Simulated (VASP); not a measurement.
# NaMgF3 (P4/mmm) in VASP: a series of runs

NaMgF3 is run at these levels: PBEsol; tasks: single point.

All numbers are computed with VASP 6.6.1; they aren't measurements. Logs are shortened: lines on timing, memory, paths and dates and some standing lists are left out, and cuts for length are marked.

### 1 The cell of the first run

The structure is tetragonal, space group P4/mmm (No. 123). Conventional cell: a = 4.109 Å, b = 4.109 Å, c = 3.951 Å, α = 90.00°, β = 90.00°, γ = 90.00°. Na (site symmetry 4/mmm) has 12 F at 2.85 to 2.91 Å and 8 Mg at 3.51 Å and 6 Na at 3.95 to 4.11 Å within 4.2 Å. Within 2.6 Å of Mg (site symmetry 4/mmm) lie 6 F at 1.98 to 2.05 Å. Within 2.6 Å of F (site symmetry 4/mmm) lie 2 Mg at 1.98 Å. F (site symmetry mmm) has 2 Mg at 2.05 Å within 2.7 Å.

### 2 Single point, PBEsol (strain +0.040 along x and y, +0.000 along z)

The input, INCAR:

```
  PREC = Accurate
  ENCUT = 520
  EDIFF = 1E-7
  ISMEAR = 0
  SIGMA = 0.05
  LREAL = F
  LASPH = T
  NELM = 100
  ALGO = Normal
  ISIF = 2
  LWAVE = F
  LCHARG = F
  GGA = PS
  NBANDS = 23
```

The input, KPOINTS:

```
Automatic mesh
0
Gamma
  6 6 6
```

The input, POSCAR:

```
NaMgF3
1.0
    4.1088725600      0.0000000000      0.0000000000
    0.0000000000      4.1088725600      0.0000000000
    0.0000000000      0.0000000000      3.9508390000
Na Mg F
1 1 3
Direct
    0.0000000000      0.0000000000      0.0000000000
    0.5000000000      0.5000000000      0.5000000000
    0.5000000000      0.5000000000      0.0000000000
    0.5000000000      0.0000000000      0.5000000000
    0.0000000000      0.5000000000      0.5000000000
```

Potentials or basis: VASP PAW PBE potentials, release 64 (Na_pv, Mg, F).

Started as:

```
> cat potpaw_PBE.64/Na_pv/POTCAR potpaw_PBE.64/Mg/POTCAR potpaw_PBE.64/F/POTCAR > POTCAR
> mpirun -np 1 vasp_std > vasp.out
```

OUTCAR:

```text
PREC = Accurate
   ENCUT = 520
   EDIFF = 1E-7
   ISMEAR = 0
   LREAL = F
   LASPH = T
   NELM = 100
   ISIF = 2
   GGA = PS

 ion  position               nearest neighbor table
   1  0.000  0.000  0.000-
   2  0.500  0.500  0.500-   3 1.98   3 1.98   5 2.05   4 2.05   4 2.05   5 2.05
   3  0.500  0.500  0.000-   2 1.98   2 1.98
   4  0.500  0.000  0.500-   2 2.05   2 2.05
   5  0.000  0.500  0.500-   2 2.05   2 2.05

  LATTYP: Found a simple tetragonal cell.
 ALAT       =     4.1088725600
 C/A-ratio  =     0.9615384615

  Lattice vectors:

 A1 = (   4.1088725600,   0.0000000000,   0.0000000000)
 A2 = (   0.0000000000,   4.1088725600,   0.0000000000)
 A3 = (   0.0000000000,   0.0000000000,   3.9508390000)

Analysis of symmetry for initial positions (statically):
=====================================================================
 Subroutine PRICEL returns:
 Original cell was already a primitive cell.

 Routine SETGRP: Setting up the symmetry group for a
 simple tetragonal supercell.

 Subroutine GETGRP returns: Found 16 space group operations
 (whereof 16 operations were pure point group operations)
 out of a pool of 16 trial point group operations.

The static configuration has the point symmetry D_4h.

Analysis of symmetry for dynamics (positions and initial velocities):
=====================================================================
 Subroutine PRICEL returns:
 Original cell was already a primitive cell.

 Routine SETGRP: Setting up the symmetry group for a
 simple tetragonal supercell.

 Subroutine GETGRP returns: Found 16 space group operations
 (whereof 16 operations were pure point group operations)
 out of a pool of 16 trial point group operations.

The dynamic configuration has the point symmetry D_4h.

 Subroutine INISYM returns: Found 16 space group operations
 (whereof 16 operations are pure point group operations),
 and found     1 'primitive' translations

----------------------------------------------------------------------------------------

                                     Primitive cell

  volume of cell :      66.7014

  direct lattice vectors                    reciprocal lattice vectors
     4.108872560  0.000000000  0.000000000     0.243375764  0.000000000  0.000000000
     0.000000000  4.108872560  0.000000000     0.000000000  0.243375764  0.000000000
     0.000000000  0.000000000  3.950839000     0.000000000  0.000000000  0.253110795

  length of vectors
     4.108872560  4.108872560  3.950839000     0.243375764  0.243375764  0.253110795

  position of ions in fractional coordinates (direct lattice)
     0.000000000  0.000000000  0.000000000
     0.500000000  0.500000000  0.500000000
     0.500000000  0.500000000  0.000000000
     0.500000000  0.000000000  0.500000000
     0.000000000  0.500000000  0.500000000

  ion indices of the primitive-cell ions
   primitive index   ion index
                 1           1
                 2           2
                 3           3
                 4           4
                 5           5

----------------------------------------------------------------------------------------

 KPOINTS: Automatic mesh

Automatic generation of k-mesh.
 Grid dimensions read from file:
 generate k-points for:    6    6    6

 Generating k-lattice:

  Cartesian coordinates                     Fractional coordinates (reciprocal lattice)
     0.040562627  0.000000000  0.000000000     0.166666667  0.000000000  0.000000000
     0.000000000  0.040562627  0.000000000     0.000000000  0.166666667  0.000000000
     0.000000000  0.000000000  0.042185132     0.000000000  0.000000000  0.166666667

  Length of vectors
     0.040562627  0.040562627  0.042185132

  Shift w.r.t. Gamma in fractional coordinates (k-lattice)
     0.000000000  0.000000000  0.000000000

 Subroutine IBZKPT returns following result:
 ===========================================

 Found     40 irreducible k-points:

 Following reciprocal coordinates:
            Coordinates               Weight
  0.000000  0.000000  0.000000      1.000000
  0.166667  0.000000  0.000000      4.000000
  0.333333  0.000000  0.000000      4.000000
  0.500000  0.000000  0.000000      2.000000
  0.166667  0.166667  0.000000      4.000000
  0.333333  0.166667  0.000000      8.000000
[... 16 lines left out ...]
  0.333333  0.000000  0.333333      8.000000
  0.500000  0.000000  0.333333      4.000000
 [... further k-points ...]
   k-points           NKPTS =     40   k-points in BZ     NKDIM =     40   number of bands    NBANDS=     23
   number of dos      NEDOS =    301   number of ions     NIONS =      5
   total plane-waves  NPLWV =  30720
   dimension x,y,z NGX =    32 NGY =   32 NGZ =   30
   dimension x,y,z NGXF=    64 NGYF=   64 NGZF=   60
   ions per type =               1   1   3
   NGX,Y,Z   is equivalent  to a cutoff of  12.95, 12.95, 12.62 a.u.
   NGXF,Y,Z  is equivalent  to a cutoff of  25.89, 25.89, 25.25 a.u.
 SYSTEM =  unknown system
   PREC   = accura    normal or accurate (medium, high low for compatibility)
   ISTART =      0    job   : 0-new  1-cont  2-samecut
   ICHARG =      2    charge: 1-file 2-atom 10-const
   ISPIN  =      1    spin polarized calculation?
   LNONCOLLINEAR =      F non collinear calculations
   LSORBIT =      F    spin-orbit coupling
   LASPH  =      T    aspherical Exc in radial PAW
   ENCUT  =  520.0 eV  38.22 Ry    6.18 a.u.   7.64  7.64  7.35*2*pi/ulx,y,z
   NELM   =    100;   NELMIN=  2; NELMDL= -5     # of ELM steps
   EDIFF  = 0.1E-06   stopping-criterion for ELM
   LREAL  =      F    real-space projection
   EDIFFG = 0.1E-05   stopping-criterion for IOM
   NSW    =      0    number of steps for IOM
   IBRION =     -1    ionic relax: 0-MD 1-quasi-New 2-CG
   NFREE  =      0    steps in history (QN), initial steepest desc. (CG)
   ISIF   =      2    stress and relaxation
   ISYM   =      2    0-nonsym 1-usesym 2-fastsym
   POTIM  = 0.5000    time-step for ionic-motion
   TEBEG  =    0.0;   TEEND  =   0.0 temperature during run
   PSTRESS=    0.0 pullay stress
   NELECT =      30.0000    total number of electrons
   NUPDOWN=      -1.0000    fix difference up-down
   EMIN   =  10.00;   EMAX   =-10.00  energy-range for DOS
   EFERMI =   0.00;   METHOD = LEGACY
   ISMEAR =     0;   SIGMA  =   0.05  broadening in eV -4-tet -1-fermi 0-gaus
   EFERMI_NEDOS =   21; number of points for ismear=-14 and -15
   IALGO  =     38    algorithm
   IMIX   =      4    mixing-type and parameters
     AMIX     =   0.40;   BMIX     =  1.00
     AMIX_MAG =   1.60;   BMIX_MAG =  1.00
  volume/ion in A,a.u.               =      13.34        90.02
  Fermi-wavevector in a.u.,A,eV,Ry     =   1.254307  2.370296 21.405841  1.573285
  Thomas-Fermi vector in A             =   2.388118
   LORBIT       =      0    0 simple, 1 ext, 2 COOP (PROOUT), +10 PAW based schemes
   GGA     = PS    functional components
   LHFCALC =     F    Hartree Fock is set to
   AEXX    =    0.0000 exact exchange contribution
   IVDW    =     0    specifies the selected vdW correction
   LEPSILON=     F    determine dielectric tensor
   LRPA    =     F    only Hartree local field effects (RPA)
 non-spin polarized calculation
 Gauss-broadening in eV      SIGMA  =   0.05
  energy-cutoff  :      520.00
  volume of cell :       66.70
 maximum number of plane-waves:      1821
 NGX is ok and might be reduce to    32
   NGX = 15   NGY = 15   NGZ = 15

 number of electron      30.0000021 magnetization

 Free energy of the ion-electron system (eV)
  ---------------------------------------------------
  ext. energy  EPLUGINS =         0.00000000
  ---------------------------------------------------
  free energy    TOTEN  =       -24.83631017 eV

  energy without entropy =      -24.83631017  energy(sigma->0) =      -24.83631017

 E-fermi :  -1.8569     XC(G=0):  -8.9697

 val. band max:       -2.1153982096   @ k =   0.5000   0.5000   0.5000
 cond. band min:       3.3617998380   @ k =   0.0000   0.0000   0.0000
 fundamental gap:      5.4771980476
 Fermi energy:        -1.8569489796

 k-point     1 :       0.0000    0.0000    0.0000
  band No.  band energies     occupation
      1     -22.3689      2.00000
      2     -22.3689      2.00000
      3     -22.3669      2.00000
      4     -22.0713      2.00000
      5     -21.4392      2.00000
      6     -21.3553      2.00000
[... 15 lines left out ...]
     22      12.8337      0.00000
     23      13.2144      0.00000

 k-point     2 :       0.1667    0.0000    0.0000
  band No.  band energies     occupation
      1     -22.3904      2.00000
      2     -22.3687      2.00000
      3     -22.3667      2.00000
      4     -22.0194      2.00000
      5     -21.4459      2.00000
      6     -21.3721      2.00000
[... 15 lines left out ...]
     22      13.2501      0.00000
     23      13.4666      0.00000

 k-point     3 :       0.3333    0.0000    0.0000
  band No.  band energies     occupation
      1     -22.4229      2.00000
      2     -22.3683      2.00000
      3     -22.3662      2.00000
      4     -21.9100      2.00000
      5     -21.4845      2.00000
      6     -21.3948      2.00000
[... 15 lines left out ...]
     22      13.2988      0.00000
     23      13.9561      0.00000

 k-point     4 :       0.5000    0.0000    0.0000
  band No.  band energies     occupation
      1     -22.4362      2.00000
      2     -22.3681      2.00000
      3     -22.3660      2.00000
      4     -21.8446      2.00000
      5     -21.5248      2.00000
      6     -21.4000      2.00000
[... 15 lines left out ...]
     22      13.3163      0.00000
     23      14.0052      0.00000

 k-point     5 :       0.1667    0.1667    0.0000
  band No.  band energies     occupation
      1     -22.3963      2.00000
      2     -22.3755      2.00000
      3     -22.3665      2.00000
      4     -21.9771      2.00000
      5     -21.4493      2.00000
      6     -21.3897      2.00000
[... 15 lines left out ...]
     22      13.4709      0.00000
     23      13.7173      0.00000

 k-point     6 :       0.3333    0.1667    0.0000
  band No.  band energies     occupation
      1     -22.4164      2.00000
      2     -22.3765      2.00000
      3     -22.3660      2.00000
      4     -21.8849      2.00000
      5     -21.4801      2.00000
      6     -21.4143      2.00000
[... 15 lines left out ...]
     22      13.6001      0.00000
     23      14.0320      0.00000

 k-point     7 :       0.5000    0.1667    0.0000
  band No.  band energies     occupation
      1     -22.4264      2.00000
      2     -22.3756      2.00000
      3     -22.3658      2.00000
      4     -21.8282      2.00000
      5     -21.5157      2.00000
      6     -21.4187      2.00000
[... 353 lines left out ...]
     22      12.8935      0.00000
     23      13.5925      0.00000

 k-point    21 :       0.0000    0.0000    0.3333
  band No.  band energies     occupation
      1     -22.4173      2.00000
      2     -22.3679      2.00000
      3     -22.3679      2.00000
      4     -21.8697      2.00000
      5     -21.5595      2.00000
      6     -21.3480      2.00000
[... 15 lines left out ...]
     22      13.4757      0.00000
     23      13.4757      0.00000

 k-point    22 :       0.1667    0.0000    0.3333
  band No.  band energies     occupation
      1     -22.4121      2.00000
      2     -22.3759      2.00000
      3     -22.3677      2.00000
      4     -21.8424      2.00000
      5     -21.5541      2.00000
      6     -21.3691      2.00000
[... 15 lines left out ...]
     22      13.5391      0.00000
     23      13.6613      0.00000

 k-point    23 :       0.3333    0.0000    0.3333
  band No.  band energies     occupation
      1     -22.4042      2.00000
      2     -22.3885      2.00000
      3     -22.3673      2.00000
      4     -21.7822      2.00000
      5     -21.5359      2.00000
      6     -21.4256      2.00000
[... 15 lines left out ...]
     22      13.5822      0.00000
     23      14.0387      0.00000

 k-point    24 :       0.5000    0.0000    0.3333
  band No.  band energies     occupation
      1     -22.4052      2.00000
      2     -22.3895      2.00000
      3     -22.3671      2.00000
      4     -21.7474      2.00000
      5     -21.4966      2.00000
      6     -21.4889      2.00000
[... 15 lines left out ...]
     22      13.9373      0.00000
     23      14.3427      0.00000

 [... further k-points ...]

------------------------ aborting loop because EDIFF is reached ----------------------------------------

  FORCE on cell =-STRESS in cart. coord.  units (eV):
  Direction    XX          YY          ZZ          XY          YZ          ZX
  --------------------------------------------------------------------------------------
  -------------------------------------------------------------------------------------
  Total       -3.2693658     -3.2693658     -2.0042307      0.0000000      0.0000000      0.0000000
  in kB      -78.5306913    -78.5306913    -48.1419433      0.0000000      0.0000000      0.0000000
  external PRESSURE =     -68.4011086 kB  Pullay stress =       0.0000000 kB

 VOLUME and BASIS-vectors are now :
 -----------------------------------------------------------------------------
  energy-cutoff  :      520.00
  volume of cell :       66.70
      direct lattice vectors                 reciprocal lattice vectors
     4.108872560  0.000000000  0.000000000     0.243375764  0.000000000  0.000000000
     0.000000000  4.108872560  0.000000000     0.000000000  0.243375764  0.000000000
     0.000000000  0.000000000  3.950839000     0.000000000  0.000000000  0.253110795

 POSITION                                       TOTAL-FORCE (eV/Angst)
 -----------------------------------------------------------------------------------
      0.00000      0.00000      0.00000         0.000000      0.000000      0.000000
      2.05444      2.05444      1.97542         0.000000      0.000000      0.000000
      2.05444      2.05444      0.00000         0.000000      0.000000      0.000000
      2.05444      0.00000      1.97542         0.000000      0.000000      0.000000
      0.00000      2.05444      1.97542         0.000000      0.000000      0.000000
 -----------------------------------------------------------------------------------
    total drift:                                0.000000     -0.000000     -0.000000

  FREE ENERGIE OF THE ION-ELECTRON SYSTEM (eV)
  ---------------------------------------------------
  free  energy   TOTEN  =       -24.8363101657 eV

  energy  without entropy=      -24.8363101657  energy(sigma->0) =      -24.83631017
```

Wall time 24 s (1 thread of Intel Xeon 6975P-C (Granite Rapids), shared host); peak memory 0.21 GiB.

What came out:

```
Free energy            : -24.8363 eV
Pressure               : -6.8 GPa
Band gap on the k mesh : 5.48 eV (least direct gap 5.89 eV)
```

Levels at points of the mesh, in eV from the valence-band top:
```
           k point  band 11  band 12  band 13  band 14  band 15  band 16  band 17  band 18  band 19  band 20
(0.00, 0.00, 0.00)    -0.60    -0.52    -0.43    -0.42    -0.42     5.48    12.21    13.05    13.05    14.30
(0.50, 0.00, 0.00)    -0.89    -0.83    -0.75    -0.49    -0.46     8.27     8.63    13.89    13.97    14.38
(0.50, 0.50, 0.00)    -1.18    -1.05    -0.82    -0.82    -0.03     9.79    10.35    10.35    11.91    14.96
(0.00, 0.00, 0.50)    -1.04    -1.04    -0.72    -0.47    -0.47     8.53     8.64    13.87    14.04    14.04
(0.50, 0.00, 0.50)    -1.04    -1.04    -1.03    -0.88    -0.01     9.95    10.40    10.57    11.95    14.45
(0.50, 0.50, 0.50)    -1.15    -1.04    -0.02     0.00     0.00     9.86    11.99    11.99    12.16    12.32
```

Caveat: the cell differs from its parent crystal (strain +0.040 along x and y, +0.000 along z); the cell stands under tension; the PAW data sets were made with another functional, which shifts forces and pressure a little.

(Continued in part 2 of 2.)
